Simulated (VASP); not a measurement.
# Which magnetic order does MnNi3 take?

Aim: compare collinear orders of MnNi3. The start is a cell from a database of measured crystal structures.

Method: PBEsol, DFT+U (Mn d 2 eV, Ni d 5 eV), spin-polarised, from parallel moments; plane waves and PAW (Ni, Mn), in the first sound run; inputs show where later runs differ, in VASP 6.6.1.

Most raw output is cut from this account.

### 1. Starting point

Symmetry: Pm-3m, No. 221, cubic system. Conventional cell: a = 3.593 Å, b = 3.593 Å, c = 3.593 Å, α = 90.00°, β = 90.00°, γ = 90.00°. Ni has 8 Ni at 2.54 Å and 4 Mn at 2.54 Å nearest. Mn has 12 Ni at 2.54 Å nearest. Farther neighbours are not listed.

### 2. Magnetic order, start order fm, signs ++++

Each run starts from other signs of the moments at the same geometry and cutoff; gentle mixing helps it keep them. Any wave vector in a name is a fraction of the reciprocal vectors of the first cell as typed.

File INCAR:

```
SYSTEM = MnNi3
PREC = Accurate
ENCUT = 350
EDIFF = 1E-06
NELM = 150
ISMEAR = 0
SIGMA = 0.05
LREAL = .FALSE.
ALGO = Normal
GGA = PS
NBANDS = 32
ISPIN = 2
MAGMOM = 1 1 1 4
LDAU = .TRUE.
LDAUTYPE = 2
LDAUL = 2 2
LDAUU = 5 2
LDAUJ = 0 0
LDAUPRINT = 1
LASPH = .TRUE.
LMAXMIX = 4
LORBIT = 11
LWAVE = .FALSE.
LCHARG = .TRUE.
KPAR = 2
AMIX = 0.2
BMIX = 1E-04
AMIX_MAG = 0.8
BMIX_MAG = 1E-04
```

File POSCAR:

```
MnNi3
1.0
    3.5930000000      0.0000000000      0.0000000000
    0.0000000000      3.5930000000      0.0000000000
    0.0000000000      0.0000000000      3.5930000000
Ni Mn
3 1
Direct
    0.5000000000      0.5000000000      0.0000000000
    0.5000000000      0.0000000000      0.5000000000
    0.0000000000      0.5000000000      0.5000000000
    0.0000000000      0.0000000000      0.0000000000
```

File KPOINTS:

```
Automatic mesh
0
Gamma
6 6 6
0 0 0
```

PAW data sets: Ni and Mn (PBE family, release 64).

Started as:

```
> mpirun -np 2 vasp_std
```

The job ended after 30 s (2 MPI ranks of AMD EPYC 7R43, shared host; peak memory 0.25 GiB).

The magnetic state follows from one typed start and may not be the lowest. The k-mesh is coarse for a metal. A U on the itinerant d states of such a compound is hard to justify; it moves the bands at the Fermi level and favours large moments. The PAW data sets were made with PBE, which is usual practice but a small mismatch for other functionals. The data set Mn keeps the semicore shell frozen, which is cheaper and a little less accurate.

This step gave:

| Property | Result |
| --- | --- |
| electronic cycles | 19 |
| electrons | 37 |
| free energy (TOTEN) | -18.03 eV |
| energy at zero smearing | -18.03 eV |
| Fermi energy | 7.383 eV |
| moment of the cell, from the last line of the log | 5.824 μB |
| labelled metallic, from the levels on this mesh | yes |

Spin moment in the PAW sphere by atom:

| atom | spin moment in the PAW sphere (μB) |
| --- | --- |
| Ni1 | 0.69 |
| Ni2 | 0.69 |
| Ni3 | 0.69 |
| Mn4 | 3.82 |

Spin density in the ac plane at fractional y = 0.000, with atoms of Ni and Mn within 0.2 Å of it.

Ten even steps from '0' (0.0 e/Å³) to '9' (5.0 e/Å³), each cell a mean:
```
86200000000136
43100000000013
11000000000001
00000000000000
00000000000000
00000011100000
00000022100000
00000012100000
00000000000000
00000000000000
00000000000000
32100000000012
75200000000136
97300000000148
```
Columns run along a (3.6 Å), rows up along c (3.6 Å). Atoms in or near the plane, at fractional coordinates: Ni at (0.50, 0.50), Mn at (0.00, 0.00).

Valence density in the ac plane at fractional y = 0.000, with atoms of Ni and Mn within 0.2 Å of it. It is the smooth field of the valence electrons, not physical close to the nuclei.

Ten even steps from '_' (0 e/Å³) to '@' (13 e/Å³), each cell a mean:
```
--::..__________________..::
....______________________..
____________________________
____________________________
__________..::--::__________
__________::++##++::________
________..--##@@##--________
__________::**##++::________
__________..::--::..________
______________..____________
____________________________
....______________________..
--::..__________________..::
==--..__________________..--
```
Columns run along a (3.6 Å), rows up along c (3.6 Å). Atoms in or near the plane, at fractional coordinates: Ni at (0.50, 0.50), Mn at (0.00, 0.00).

The largest moment at the end is 3.82 μB, and the moments of the cell sum to 5.82 μB.

### 3. Magnetic order, start order ferri 1, signs ++--

This step: PBEsol, DFT+U (Mn d 2 eV, Ni d 5 eV), spin-polarised, from moments of both signs; plane waves and PAW (Ni, Mn) (VASP 6.6.1).

INCAR: that of step 2 with these lines changed.

```diff
@@ -12,3 +12,3 @@
 ISPIN = 2
-MAGMOM = 1 1 1 4
+MAGMOM = 1 1 -1 -4
 LDAU = .TRUE.
```

POSCAR is that of step 2.

KPOINTS is that of step 2.

Started as:

```
> mpirun -np 2 vasp_std
```

The job ended after 80 s (2 MPI ranks; peak memory 0.3 GiB).

This step gave:

| Quantity | Value |
| --- | --- |
| electronic cycles | 32 |
| free energy (TOTEN) | -17.54 eV |
| energy at zero smearing | -17.54 eV |
| Fermi energy | 7.442 eV |
| moment of the cell, from the last line of the log | -3.955 μB |

Spin moment in the PAW sphere by atom:

| atom | spin moment in the PAW sphere (μB) |
| --- | --- |
| Ni1 | 0.28 |
| Ni2 | 0.28 |
| Ni3 | -0.54 |
| Mn4 | -3.90 |

Spin density in the ac plane at fractional y = 0.000, with atoms of Ni and Mn within 0.2 Å of it.

Ten even steps from '0' (-5.0 e/Å³) to '9' (0.3 e/Å³), each cell a mean:
```
13689999999863
56889999999876
88899999999988
99999999999999
99999999999999
99999999999999
99999999999999
99999999999999
99999999999999
99999999999999
88999999999988
66899999999886
24689999999863
02689999999851
```
Columns run along a (3.6 Å), rows up along c (3.6 Å). Atoms in or near the plane, at fractional coordinates: Ni at (0.50, 0.50), Mn at (0.00, 0.00).

Valence density in the ac plane at fractional y = 0.000, with atoms of Ni and Mn within 0.2 Å of it. It is the smooth field of the valence electrons, not physical close to the nuclei.

Ten even steps from '0' (0 e/Å³) to '9' (13 e/Å³), each cell a mean:
```
32100000000012
11000000000001
00000000000000
00000000000000
00000123200000
00000257520000
00001379730000
00000267520000
00000123210000
00000001000000
00000000000000
11000000000001
32100000000012
43100000000013
```
Columns run along a (3.6 Å), rows up along c (3.6 Å). Atoms in or near the plane, at fractional coordinates: Ni at (0.50, 0.50), Mn at (0.00, 0.00).

The largest moment at the end is 3.90 μB, and the moments of the cell sum to -3.96 μB.

### 4. Magnetic order, start order ferri 2, signs +++-

INCAR: that of step 3 with these lines changed.

```diff
@@ -12,3 +12,3 @@
 ISPIN = 2
-MAGMOM = 1 1 -1 -4
+MAGMOM = 1 1 1 -4
 LDAU = .TRUE.
@@ -23,3 +23,3 @@
 LWAVE = .FALSE.
-LCHARG = .TRUE.
+LCHARG = .FALSE.
 KPAR = 2
```

POSCAR is that of step 3.

KPOINTS is that of step 3.

Started as:

```
> mpirun -np 2 vasp_std
```

The job ended after 29 s (2 MPI ranks; peak memory 0.26 GiB; 56 s of CPU time).

Spin moment in the PAW sphere by atom:

| atom | spin moment in the PAW sphere (μB) |
| --- | --- |
| Ni1 | 0.28 |
| Ni2 | 0.28 |
| Ni3 | 0.28 |
| Mn4 | -3.98 |

The largest moment at the end is 3.98 μB, and the moments of the cell sum to -3.30 μB.

### 5. Magnetic order, start order ferri 3, signs ++-+

INCAR: that of step 4 with these lines changed.

```diff
@@ -12,3 +12,3 @@
 ISPIN = 2
-MAGMOM = 1 1 1 -4
+MAGMOM = 1 1 -1 4
 LDAU = .TRUE.
```

POSCAR is that of step 4.

KPOINTS is that of step 4.

Started as:

```
> mpirun -np 2 vasp_std
```

Wall time 58 s (2 MPI ranks); peak memory 0.29 GiB.

The largest moment at the end is 3.82 μB, and the moments of the cell sum to 5.82 μB.

### 6. The series together

Times are for 2 MPI ranks of AMD EPYC 7R43, shared host. The runs compared:

| no. | start order | energy at zero smearing (eV) | moment of the cell, from the last line of the log (μB) | time | memory (GiB) |
| --- | --- | --- | --- | --- | --- |
| 1 | fm | -18.03 | 5.824 | 30 s | 0.25 |
| 2 | ferri 1 | -17.54 | -3.955 | 80 s | 0.3 |
| 3 | ferri 2 | -17.47 | -3.297 | 29 s | 0.26 |
| 4 | ferri 3 | -18.03 | 5.824 | 58 s | 0.29 |

### 7. No spin polarisation

This step: PBEsol, DFT+U (Mn d 2 eV, Ni d 5 eV), no spin polarisation; plane waves and PAW (Ni, Mn) (VASP 6.6.1).

A run without spin shows what magnetism as such gains.

INCAR: that of step 5 with these lines changed.

```diff
@@ -10,5 +10,3 @@
 GGA = PS
-NBANDS = 32
-ISPIN = 2
-MAGMOM = 1 1 -1 4
+NBANDS = 24
 LDAU = .TRUE.
```

POSCAR is that of step 5.

KPOINTS is that of step 5.

Started as:

```
> mpirun -np 2 vasp_std
```

Wall time 15 s (2 MPI ranks); peak memory 0.22 GiB.

This run has no spin polarisation, so a moment on Ni and Mn, if there is one, isn't seen. Its electron count is odd, so without a moment it is a metal by construction. A U on the itinerant d states of such a compound is hard to justify; it moves the bands at the Fermi level.

Numbers from this step:

```
electronic cycles       : 25
free energy (TOTEN)     : -14.84 eV
energy at zero smearing : -14.84 eV
Fermi energy            : 7.187 eV
```

Energy at zero smearing: -14.83727 eV.

### 8. Summary

This step: collinear magnetic orders, PBEsol, DFT+U (Mn d 2 eV, Ni d 5 eV); plane waves and PAW (VASP 6.6.1).

Derived from the runs above.

Numbers from this step:

| Property | Result |
| --- | --- |
| mean moment in the lowest run | 1.472 μB |

Orders, by row:

| order | signs | energy above the lowest (meV/magnetic atom) | total moment (μB) | mean moment on carriers (μB) | gap on the mesh (eV) | signs at the end, of the atoms given a moment |
| --- | --- | --- | --- | --- | --- | --- |
| fm | ++++ | 0 | 5.824 | 1.472 | 0 | ++++ |
| ferri 1 | ++-- | 122.3 | -3.955 | 1.248 | 0 | ++-- |
| ferri 2 | +++- | 139.5 | -3.298 | 1.202 | 0 | +++- |
| ferri 3 | ++-+ | 0 | 5.824 | 1.472 | 0 | ++++ |
| nm |  | 797.1 | 0 | 0 | 0 | - |

### 9. Magnetic order, bad settings

This step: PBEsol, DFT+U (Mn d 2 eV, Ni d 5 eV), spin-polarised, from parallel moments; plane waves and PAW (Ni, Mn) (VASP 6.6.1).

As a lesson, the run is repeated with a fault in its input.

File INCAR:

```
SYSTEM = MnNi3
PREC = Accurate
ENCUT = 350
EDIFF = 1E-14
NELM = 78
ISMEAR = 0
SIGMA = 0.05
LREAL = .FALSE.
ALGO = Fast
GGA = PS
NBANDS = 31
ISPIN = 2
MAGMOM = 1 1 1 4
LDAU = .TRUE.
LDAUTYPE = 2
LDAUL = 2 2
LDAUU = 5 2
LDAUJ = 0 0
LDAUPRINT = 1
LASPH = .TRUE.
LMAXMIX = 4
LORBIT = 11
LWAVE = .FALSE.
LCHARG = .FALSE.
KPAR = 2
```

POSCAR is that of step 7.

KPOINTS is that of step 7.

Started as:

```
> mpirun -np 2 vasp_std
```

The job ended after 2 min (2 MPI ranks; peak memory 0.27 GiB).

EDIFF was not reached within NELM cycles, so the run counts as unconverged.

At the end rms(c) stands at 1e-02, with no steady fall over the second half of the cycles shown.

The fault in the input: threshold below the noise (EDIFF = 1e-14). An EDIFF of 1E-06 to 1E-08 can be reached; this one can't.

### 10. Results

```
mean moment in the lowest run : 1.47 μB
```

**Reading.** The lowest run started as fm and holds 1.47 μB on average over the atoms that were given a moment; the next state, from ferri 1, lies 122.3 meV a magnetic atom higher. The starts fm and ferri 3 ended within 0.5 meV of each other, with moments of like size, so they probably reached one state. It ends with the signs ++++ and a net moment of 5.82 μB a cell: the moments given at the start all parallel. The start ferri 3 ended with other signs than typed, or lost moments. The cell was not relaxed for each state; the pressures of the magnetic ones run from -15.1 to -13.0 GPa, which can move the order. On this k mesh the moments and energy differences of a metal are not converged, and no denser mesh was tried, so the order found is tentative. No other collinear orders were tried, and their comparison leaves spin-orbit coupling out. U on a cell of metallic elements alone is a test of sensitivity more than a model of the material.

[Lines on the potential files, build, host, timing and source positions are cut from VASP's logs without a mark.]

[Logs are printed without paths, hosts, clocks, repeated set-up lines and the standing remarks that a program may print on its own settings, such as how far it seeks lower states.]

[Hosts, paths, dates, database ids (printed as entryN), source tags and the programs' standing remarks are cut or masked in the printed files.]

[In band tables of VASP the shares of atoms and orbitals are scaled to a sum of 1 inside the atoms' spheres.]

[Runs that stopped without an error message from VASP are left out.]
